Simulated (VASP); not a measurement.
# EuTiO3: how numerical settings change the zone-centre modes, part 2 of 3

Aim: test the modes of EuTiO3 against the numerical settings. The starting structure is a measured crystal structure from the Crystallography Open Database.

VASP 6.6.1.

### 2. Reference modes (continued)

Level of this step: LDA, DFT+U (Eu f 6 eV, Ti d 4 eV), spin-polarised from a ferromagnetic start; plane waves and PAW (Eu, Ti_sv, O) (VASP).

OUTCAR, selected parts (step 2):

```text
ion  position               nearest neighbor table
   1  0.000  0.000  0.000-   3 2.75   4 2.75   5 2.75   3 2.75   4 2.75   4 2.75   5 2.75   4 2.75
                             3 2.75   5 2.75   3 2.75   5 2.75
   2  0.500  0.500  0.500-   3 1.94   4 1.94   5 1.94   5 1.94   3 1.94   4 1.94
   3  0.500  0.000  0.500-   2 1.94   2 1.94   1 2.75   1 2.75   1 2.75   1 2.75
   4  0.000  0.500  0.500-   2 1.94   2 1.94   1 2.75   1 2.75   1 2.75   1 2.75
   5  0.500  0.500  0.000-   2 1.94   2 1.94   1 2.75   1 2.75   1 2.75   1 2.75

  LATTYP: Found a simple cubic cell.
 ALAT       =     3.8832902841

 Subroutine GETGRP returns: Found 48 space group operations
 (whereof 48 operations were pure point group operations)

The static configuration has the point symmetry O_h .

 Found     20 irreducible k-points:

   k-points           NKPTS =     20   k-points in BZ     NKDIM =     20   number of bands    NBANDS=     32

   dimension x,y,z NGX =    30 NGY =   30 NGZ =   30
   dimension x,y,z NGXF=    60 NGYF=   60 NGZF=   60

   ENCUT  =  520.0 eV  38.22 Ry    6.18 a.u.   7.22  7.22  7.22*2*pi/ulx,y,z

   NELECT =      47.0000    total number of electrons

 k-points in reciprocal lattice and weights: Automatic mesh
   0.00000000  0.00000000  0.00000000       0.005
   0.16666667  0.00000000  0.00000000       0.028
   0.33333333  0.00000000  0.00000000       0.028
   0.50000000  0.00000000  0.00000000       0.014
   0.16666667  0.16666667  0.00000000       0.056
   0.33333333  0.16666667  0.00000000       0.111
   0.50000000  0.16666667  0.00000000       0.056
   0.33333333  0.33333333  0.00000000       0.056
   0.50000000  0.33333333  0.00000000       0.056
[...]
0.50000000  0.50000000  0.33333333       0.028
   0.50000000  0.50000000  0.50000000       0.005

atom =   1  type =  1  l = 3

 onsite density matrix

spin component  1

  0.9797  0.0000 -0.0029  0.0000 -0.0000 -0.0000 -0.0000
  0.0000  0.9399  0.0000  0.0000  0.0000 -0.0000  0.0000
 -0.0029  0.0000  0.9812 -0.0000 -0.0000  0.0000  0.0000
  0.0000  0.0000 -0.0000  0.9774  0.0000  0.0000 -0.0000
 -0.0000  0.0000 -0.0000  0.0000  0.9812  0.0000  0.0029
 -0.0000 -0.0000  0.0000  0.0000  0.0000  0.9835 -0.0000
 -0.0000  0.0000  0.0000 -0.0000  0.0029 -0.0000  0.9797

spin component  2

  0.0024 -0.0000 -0.0015 -0.0000 -0.0000  0.0000  0.0000
 -0.0000  0.0015 -0.0000 -0.0000 -0.0000  0.0000  0.0000
 -0.0015 -0.0000  0.0032  0.0000  0.0000 -0.0000  0.0000
 -0.0000 -0.0000  0.0000  0.0013  0.0000  0.0000  0.0000
 -0.0000 -0.0000  0.0000  0.0000  0.0032 -0.0000  0.0015
  0.0000  0.0000 -0.0000  0.0000 -0.0000  0.0043  0.0000
  0.0000  0.0000  0.0000  0.0000  0.0015  0.0000  0.0024

 occupancies and eigenvectors

  o =  0.0013  v =  0.0000  0.0000  0.0000  0.0000  0.0000  0.0000  0.0000 -0.0000 -0.0000 -0.0000  0.0001 -0.6124 -0.0000  0.7905      0.0000  0.0000  0.0000  0.0000  0.0000  0.0000  0.0000  0.0000  0.0000  0.0000  0.0000  0.0000  0.0000  0.0000
  o =  0.0013  v =  0.0000  0.0000  0.0000  0.0000  0.0000  0.0000  0.0000  0.0000 -0.0000  0.0000  1.0000  0.0000 -0.0001 -0.0000      0.0000  0.0000  0.0000  0.0000  0.0000  0.0000  0.0000  0.0000  0.0000  0.0000  0.0000  0.0000  0.0000  0.0000
  o =  0.0013  v =  0.0000  0.0000  0.0000  0.0000  0.0000  0.0000  0.0000  0.7906  0.0000  0.6124 -0.0000 -0.0000  0.0000  0.0000      0.0000  0.0000  0.0000  0.0000  0.0000  0.0000  0.0000  0.0000  0.0000  0.0000  0.0000  0.0000  0.0000  0.0000
  o =  0.0015  v =  0.0000  0.0000  0.0000  0.0000  0.0000  0.0000  0.0000 -0.0000  1.0000 -0.0000  0.0000 -0.0000  0.0000  0.0000      0.0000  0.0000  0.0000  0.0000  0.0000  0.0000  0.0000  0.0000  0.0000  0.0000  0.0000  0.0000  0.0000  0.0000
  o =  0.0043  v =  0.0000  0.0000  0.0000  0.0000  0.0000  0.0000  0.0000  0.0000 -0.0000 -0.0000 -0.0000  0.7905 -0.0000  0.6124      0.0000  0.0000  0.0000  0.0000  0.0000  0.0000  0.0000  0.0000  0.0000  0.0000  0.0000  0.0000  0.0000  0.0000
  o =  0.0043  v =  0.0000  0.0000  0.0000  0.0000  0.0000  0.0000  0.0000 -0.0000  0.0000  0.0000  0.0001  0.0000  1.0000  0.0000      0.0000  0.0000  0.0000  0.0000  0.0000  0.0000  0.0000  0.0000  0.0000  0.0000  0.0000  0.0000  0.0000  0.0000
  o =  0.0043  v =  0.0000  0.0000  0.0000  0.0000  0.0000  0.0000  0.0000 -0.6124 -0.0000  0.7906 -0.0000  0.0000 -0.0000  0.0000      0.0000  0.0000  0.0000  0.0000  0.0000  0.0000  0.0000  0.0000  0.0000  0.0000  0.0000  0.0000  0.0000  0.0000
  o =  0.9399  v =  0.0000 -1.0000  0.0000  0.0000  0.0000 -0.0000 -0.0000  0.0000  0.0000  0.0000  0.0000  0.0000  0.0000  0.0000      0.0000  0.0000  0.0000  0.0000  0.0000  0.0000  0.0000  0.0000  0.0000  0.0000  0.0000  0.0000  0.0000  0.0000
  o =  0.9774  v =  0.0000 -0.0000  0.0000  0.0001 -0.6133 -0.0000  0.7899  0.0000  0.0000  0.0000  0.0000  0.0000  0.0000  0.0000      0.0000  0.0000  0.0000  0.0000  0.0000  0.0000  0.0000  0.0000  0.0000  0.0000  0.0000  0.0000  0.0000  0.0000
  o =  0.9774  v =  0.0000 -0.0000 -0.0000 -1.0000 -0.0001  0.0011  0.0001  0.0000  0.0000  0.0000  0.0000  0.0000  0.0000  0.0000      0.0000  0.0000  0.0000  0.0000  0.0000  0.0000  0.0000  0.0000  0.0000  0.0000  0.0000  0.0000  0.0000  0.0000
  o =  0.9774  v = -0.7906  0.0000 -0.6124  0.0000 -0.0000 -0.0000 -0.0000  0.0000  0.0000  0.0000  0.0000  0.0000  0.0000  0.0000      0.0000  0.0000  0.0000  0.0000  0.0000  0.0000  0.0000  0.0000  0.0000  0.0000  0.0000  0.0000  0.0000  0.0000
  o =  0.9835  v =  0.0000  0.0000 -0.0000  0.0000  0.7899  0.0012  0.6133  0.0000  0.0000  0.0000  0.0000  0.0000  0.0000  0.0000      0.0000  0.0000  0.0000  0.0000  0.0000  0.0000  0.0000  0.0000  0.0000  0.0000  0.0000  0.0000  0.0000  0.0000
  o =  0.9835  v =  0.0000  0.0000  0.0000 -0.0011  0.0009 -1.0000  0.0007  0.0000  0.0000  0.0000  0.0000  0.0000  0.0000  0.0000      0.0000  0.0000  0.0000  0.0000  0.0000  0.0000  0.0000  0.0000  0.0000  0.0000  0.0000  0.0000  0.0000  0.0000
  o =  0.9835  v = -0.6124  0.0000  0.7906 -0.0000  0.0000  0.0000  0.0000  0.0000  0.0000  0.0000  0.0000  0.0000  0.0000  0.0000      0.0000  0.0000  0.0000  0.0000  0.0000  0.0000  0.0000  0.0000  0.0000  0.0000  0.0000  0.0000  0.0000  0.0000

atom =   2  type =  2  l = 2

 onsite density matrix

spin component  1

  0.1195  0.0000 -0.0000  0.0000 -0.0000
  0.0000  0.1195  0.0000 -0.0000 -0.0000
 -0.0000  0.0000  0.2599  0.0000  0.0001
  0.0000 -0.0000  0.0000  0.1194  0.0000
 -0.0000 -0.0000  0.0001  0.0000  0.2600

spin component  2

  0.1048  0.0000 -0.0000  0.0000 -0.0000
  0.0000  0.1048  0.0000 -0.0000 -0.0000
 -0.0000  0.0000  0.2579  0.0000  0.0001
  0.0000 -0.0000  0.0000  0.1048  0.0000
 -0.0000 -0.0000  0.0001  0.0000  0.2580

[...]
1.941645  0.000000  1.941645     0.261913   -0.013570   -0.000000
      0.000000  1.941645  1.941645    -0.907209    0.003918   -0.000000
      1.941645  1.941645  0.000000     0.261913    0.003918   -0.000000

   4 f  =    7.752616 THz    48.711123 2PiTHz  258.599435 cm-1    32.062229 meV
             X         Y         Z           dx          dy          dz
      0.000000  0.000000  0.000000    -0.003284   -0.002494   -0.172915
      1.941645  1.941645  1.941645     0.015265    0.011595    0.803826
      1.941645  0.000000  1.941645    -0.007597   -0.000831   -0.400046
      0.000000  1.941645  1.941645    -0.001095   -0.005770   -0.400046
      1.941645  1.941645  0.000000    -0.007597   -0.005770   -0.057641

   5 f  =    7.752616 THz    48.711123 2PiTHz  258.599435 cm-1    32.062229 meV
             X         Y         Z           dx          dy          dz
      0.000000  0.000000  0.000000    -0.135261    0.107796    0.001014
      1.941645  1.941645  1.941645     0.628785   -0.501109   -0.004713
      1.941645  0.000000  1.941645    -0.312932    0.035933    0.002346
      0.000000  1.941645  1.941645    -0.045089    0.249390    0.002346
      1.941645  1.941645  0.000000    -0.312932    0.249390    0.000338

   6 f  =    7.752616 THz    48.711123 2PiTHz  258.599435 cm-1    32.062229 meV
             X         Y         Z           dx          dy          dz
      0.000000  0.000000  0.000000    -0.107751   -0.135242    0.003997
      1.941645  1.941645  1.941645     0.500899    0.628696   -0.018581
      1.941645  0.000000  1.941645    -0.249286   -0.045082    0.009247
      0.000000  1.941645  1.941645    -0.035918   -0.312888    0.009247
      1.941645  1.941645  0.000000    -0.249286   -0.312888    0.001332

   7 f  =    6.442109 THz    40.476963 2PiTHz  214.885619 cm-1    26.642409 meV
             X         Y         Z           dx          dy          dz
      0.000000  0.000000  0.000000    -0.000000    0.000000    0.000000
      1.941645  1.941645  1.941645     0.000000   -0.000000    0.000000
      1.941645  0.000000  1.941645     0.463792   -0.000000   -0.533667
      0.000000  1.941645  1.941645    -0.000000    0.009847    0.533667
      1.941645  1.941645  0.000000    -0.463792   -0.009847    0.000000

   8 f  =    6.442109 THz    40.476963 2PiTHz  214.885619 cm-1    26.642409 meV
             X         Y         Z           dx          dy          dz
      0.000000  0.000000  0.000000     0.000000    0.000000   -0.000000
      1.941645  1.941645  1.941645    -0.000000    0.000000    0.000000
      1.941645  0.000000  1.941645     0.089373    0.000000    0.090506
      0.000000  1.941645  1.941645     0.000000    0.695573   -0.090506
      1.941645  1.941645  0.000000    -0.089373   -0.695573   -0.000000

   9 f  =    6.442109 THz    40.476963 2PiTHz  214.885619 cm-1    26.642409 meV
             X         Y         Z           dx          dy          dz
      0.000000  0.000000  0.000000     0.000000   -0.000000    0.000000
      1.941645  1.941645  1.941645    -0.000000    0.000000   -0.000000
      1.941645  0.000000  1.941645    -0.526222    0.000000   -0.454982
      0.000000  1.941645  1.941645    -0.000000    0.126814    0.454982
      1.941645  1.941645  0.000000     0.526222   -0.126814   -0.000000

  10 f  =    2.778155 THz    17.455663 2PiTHz   92.669276 cm-1    11.489521 meV
             X         Y         Z           dx          dy          dz
      0.000000  0.000000  0.000000     0.043887   -0.563844   -0.177370
      1.941645  1.941645  1.941645    -0.025936    0.333223    0.104823
      1.941645  0.000000  1.941645    -0.033774    0.315337    0.136499
      0.000000  1.941645  1.941645    -0.024544    0.433918    0.136499
      1.941645  1.941645  0.000000    -0.033774    0.433918    0.099197

  11 f  =    2.778155 THz    17.455663 2PiTHz   92.669276 cm-1    11.489521 meV
             X         Y         Z           dx          dy          dz
      0.000000  0.000000  0.000000     0.013769   -0.176835    0.565550
      1.941645  1.941645  1.941645    -0.008137    0.104507   -0.334231
      1.941645  0.000000  1.941645    -0.010596    0.098897   -0.435231
      0.000000  1.941645  1.941645    -0.007700    0.136087   -0.435231
      1.941645  1.941645  0.000000    -0.010596    0.136087   -0.316291

  12 f  =    2.778155 THz    17.455663 2PiTHz   92.669276 cm-1    11.489521 meV
             X         Y         Z           dx          dy          dz
      0.000000  0.000000  0.000000    -0.590924   -0.045996    0.000005
      1.941645  1.941645  1.941645     0.349226    0.027183   -0.000003
      1.941645  0.000000  1.941645     0.454758    0.025724   -0.000004
      0.000000  1.941645  1.941645     0.330482    0.035397   -0.000004
      1.941645  1.941645  0.000000     0.454758    0.035397   -0.000003

  13 f/i=    0.016274 THz     0.102251 2PiTHz    0.542832 cm-1     0.067303 meV
             X         Y         Z           dx          dy          dz
      0.000000  0.000000  0.000000     0.660167   -0.421470   -0.071760
      1.941645  1.941645  1.941645     0.367221   -0.234444   -0.039917
      1.941645  0.000000  1.941645     0.211012   -0.135123   -0.022937
      0.000000  1.941645  1.941645     0.211649   -0.134716   -0.022937
      1.941645  1.941645  0.000000     0.211012   -0.134716   -0.023006

  14 f/i=    0.016274 THz     0.102251 2PiTHz    0.542832 cm-1     0.067303 meV
             X         Y         Z           dx          dy          dz
      0.000000  0.000000  0.000000     0.418176    0.609082    0.269731
      1.941645  1.941645  1.941645     0.232612    0.338805    0.150039
      1.941645  0.000000  1.941645     0.133663    0.195271    0.086215
      0.000000  1.941645  1.941645     0.134067    0.194684    0.086215
      1.941645  1.941645  0.000000     0.133663    0.194684    0.086476

  15 f/i=    0.016274 THz     0.102251 2PiTHz    0.542832 cm-1     0.067303 meV
             X         Y         Z           dx          dy          dz
      0.000000  0.000000  0.000000    -0.088969   -0.264554    0.735325
      1.941645  1.941645  1.941645    -0.049490   -0.147159    0.409028
      1.941645  0.000000  1.941645    -0.028438   -0.084816    0.235035
      0.000000  1.941645  1.941645    -0.028524   -0.084561    0.235035
      1.941645  1.941645  0.000000    -0.028438   -0.084561    0.235745

 ELASTIC MODULI CONTR FROM IONIC RELAXATION (kBar)
 Direction    XX          YY          ZZ          XY          YZ          ZX
 --------------------------------------------------------------------------------
 XX           0.0000      0.0000      0.0000      0.0000      0.0000      0.0000
 YY           0.0000      0.0000      0.0000      0.0000      0.0000      0.0000
 ZZ           0.0000      0.0000      0.0000      0.0000      0.0000      0.0000
 XY           0.0000      0.0000      0.0000      0.0000      0.0000      0.0000
 YZ           0.0000      0.0000      0.0000      0.0000      0.0000      0.0000
 ZX           0.0000      0.0000      0.0000      0.0000      0.0000      0.0000
 --------------------------------------------------------------------------------

 total charge
# of ion       s       p       d       f       tot
--------------------------------------------------
    1        2.012   5.732   0.247   6.832  14.823
    2        2.248   6.357   1.678   0.000  10.283
    3        1.551   3.488   0.000   0.000   5.039
    4        1.551   3.488   0.000   0.000   5.039
    5        1.551   3.488   0.000   0.000   5.039
--------------------------------------------------
tot          8.913  22.552   1.924   6.832  40.221

 magnetization (x)
# of ion       s       p       d       f       tot
--------------------------------------------------
    1       -0.012  -0.094   0.031   6.797   6.723
    2        0.000   0.001   0.047   0.000   0.048
    3       -0.001  -0.017   0.000   0.000  -0.018
    4       -0.001  -0.017   0.000   0.000  -0.018
    5       -0.001  -0.017   0.000   0.000  -0.018
--------------------------------------------------
tot         -0.013  -0.144   0.079   6.797   6.719

[... 6 further parts left out ...]
[key lines of the parts left out:]
E-fermi :   5.8310
```

The last energy, forces, stress and levels in OUTCAR belong to the last displaced cell, not to the cell of POSCAR. The PAW data sets were made with PBE, a small mismatch for LDA.

Reference: the zone-centre modes are T1u (3) 609.3, T1u (2) 258.6, T2u 214.9, T1u (1) 92.7 cm⁻¹.

### 3. Modes with a 3×3×3 mesh

Against step 2 the input has a 3×3×3 mesh (also changed: KPAR).

Input file INCAR:

```
SYSTEM = EuTiO3
PREC = Accurate
ENCUT = 520
EDIFF = 1E-08
NELM = 150
ISMEAR = 0
SIGMA = 0.03
LREAL = .FALSE.
ALGO = Normal
GGA = CA
NBANDS = 32
ISPIN = 2
MAGMOM = 7 1 0 0 0
LDAU = .TRUE.
LDAUTYPE = 2
LDAUL = 3 2 -1
LDAUU = 6 4 0
LDAUJ = 0 0 0
LDAUPRINT = 1
LASPH = .TRUE.
LMAXMIX = 6
AMIX = 0.2
BMIX = 1E-04
AMIX_MAG = 0.8
BMIX_MAG = 1E-04
LORBIT = 11
LWAVE = .FALSE.
LCHARG = .FALSE.
KPAR = 2
IBRION = 6
NFREE = 2
POTIM = 0.015
NSW = 1
ISIF = 2
```

Input file POSCAR:

```
EuTiO3
1.0
    3.8832902841      0.0000000000      0.0000000000
    0.0000000000      3.8832902841      0.0000000000
    0.0000000000      0.0000000000      3.8832902841
Eu Ti O
1 1 3
Direct
    0.0000000000      0.0000000000      0.0000000000
    0.5000000000      0.5000000000      0.5000000000
    0.5000000000      0.0000000000      0.5000000000
    0.0000000000      0.5000000000      0.5000000000
    0.5000000000      0.5000000000      0.0000000000
```

Input file KPOINTS:

```
Automatic mesh
0
Gamma
3 3 3
0 0 0
```

PAW data sets: Eu, Ti_sv and O (PBE family, release 64).

Command:

```
$ mpirun -np 4 vasp_std
```

Log:

```text
[banner, memory and clock lines left out]
running    4 mpi-ranks, on    1 nodes
[...]
[... a notice as in an earlier step ...]

 LDA part: xc-table for (Slater(with rela. corr.)+CA(PZ))
 , standard interpolation
 POSCAR, INCAR and KPOINTS ok, starting setup
[...]
entering main loop
       N       E                     dE             d eps       ncg     rms          rms(c)
DAV:   1     0.462121371099E+03    0.46212E+03   -0.21130E+04   744   0.605E+03
DAV:   2     0.218477414839E+02   -0.44027E+03   -0.37732E+03   736   0.788E+02
DAV:   3    -0.472133469434E+02   -0.69061E+02   -0.68396E+02   872   0.218E+02
DAV:   4    -0.531572815624E+02   -0.59439E+01   -0.59308E+01   952   0.473E+01
[...]
DAV:  23    -0.499780273528E+02   -0.12956E-07   -0.45554E-07   936   0.104E-02    0.462E-03
DAV:  24    -0.499780273200E+02    0.32791E-07   -0.17843E-07   672   0.757E-03    0.202E-03
DAV:  25    -0.499780273188E+02    0.11423E-08   -0.64990E-08   592   0.484E-03
   1 F= -.49978027E+02 E0= -.49978027E+02  d E =-.444542E-19  mag=     7.0000
[... from here on, the cycles between the ionic steps are left out ...]
   2 F= -.49977734E+02 E0= -.49977734E+02  d E =-.384290E-19  mag=     7.0000
   3 F= -.49977734E+02 E0= -.49977734E+02  d E =-.395578E-19  mag=     7.0000
   4 F= -.49977273E+02 E0= -.49977273E+02  d E =-.228765E-19  mag=     7.0000
   5 F= -.49977273E+02 E0= -.49977273E+02  d E =-.227766E-19  mag=     7.0000
   6 F= -.49977734E+02 E0= -.49977734E+02  d E =-.415501E-19  mag=     7.0000
   7 F= -.49977734E+02 E0= -.49977734E+02  d E =-.415782E-19  mag=     7.0000
   8 F= -.49976112E+02 E0= -.49976112E+02  d E =-.235371E-19  mag=     7.0000
   9 F= -.49976112E+02 E0= -.49976112E+02  d E =-.233565E-19  mag=     7.0000
 Finite differences progress:
  Degree of freedom:   4/  4
  Displacement:        2/  2
  Total:               8/  8
```

Wall time 2.3 min (4 MPI ranks of AMD EPYC 7R43, shared host); peak memory 0.56 GiB; 9 min of CPU time.

From OUTCAR (step 3):

```text
  Total        0.0951074      0.1115051      0.0951074     -0.0000000     -0.0000000      0.0000000
  in kB        2.6021074      3.0507439      2.6021074     -0.0000000     -0.0000000      0.0000000
  external PRESSURE =       2.7516529 kB  Pullay stress =       0.0000000 kB

 POSITION                                       TOTAL-FORCE (eV/Angst)
 -----------------------------------------------------------------------------------
      0.00000      0.00000      0.00000        -0.000000     -0.011621      0.000000
      1.94165      1.94165      1.94165         0.000000     -0.081949      0.000000
      1.94165     -0.01500      1.94165         0.000000      0.255396      0.000000
      0.00000      1.94165      1.94165         0.000000     -0.080913      0.000000
      1.94165      1.94165      0.00000         0.000000     -0.080913      0.000000
 -----------------------------------------------------------------------------------
    total drift:                                0.000000      0.000427     -0.000000

  FREE ENERGIE OF THE ION-ELECTRON SYSTEM (eV)
  ---------------------------------------------------
  free  energy   TOTEN  =       -49.9761121127 eV

  energy  without entropy=      -49.9761121127  energy(sigma->0) =      -49.97611211

 magnetization (x)
# of ion       s       p       d       f       tot
--------------------------------------------------
    1       -0.012  -0.094   0.031   6.789   6.714
    2        0.000   0.001   0.059   0.000   0.060
    3       -0.001  -0.017   0.000   0.000  -0.018
    4       -0.001  -0.017   0.000   0.000  -0.018
    5       -0.001  -0.017   0.000   0.000  -0.018
--------------------------------------------------
tot         -0.013  -0.146   0.089   6.789   6.719

[... 1 part as in an earlier step ...]

[... 2 further parts left out ...]
[key lines of the parts left out:]
E-fermi :   5.8628
```

The last energy, forces and stress in OUTCAR belong to the last displaced cell, not to that of POSCAR.

With a 3×3×3 mesh the modes are T1u (3) 597.9, T1u (2) 190.4, T2u 163.2, T1u (1) 19.0 cm⁻¹; the largest shift is -73.7 cm⁻¹, in T1u (1), from the reference.

(Part 2 of 3 ends here.)

[Lines on the potential files, build, host, timing and source positions are cut from VASP's logs without a mark.]

[Logs are printed without paths, hosts, clocks, repeated set-up lines and the standing remarks that a program may print on its own settings, such as how far it seeks lower states.]

[Hosts, paths, dates, database ids (printed as entryN), source tags and the programs' standing remarks are cut or masked in the printed files.]
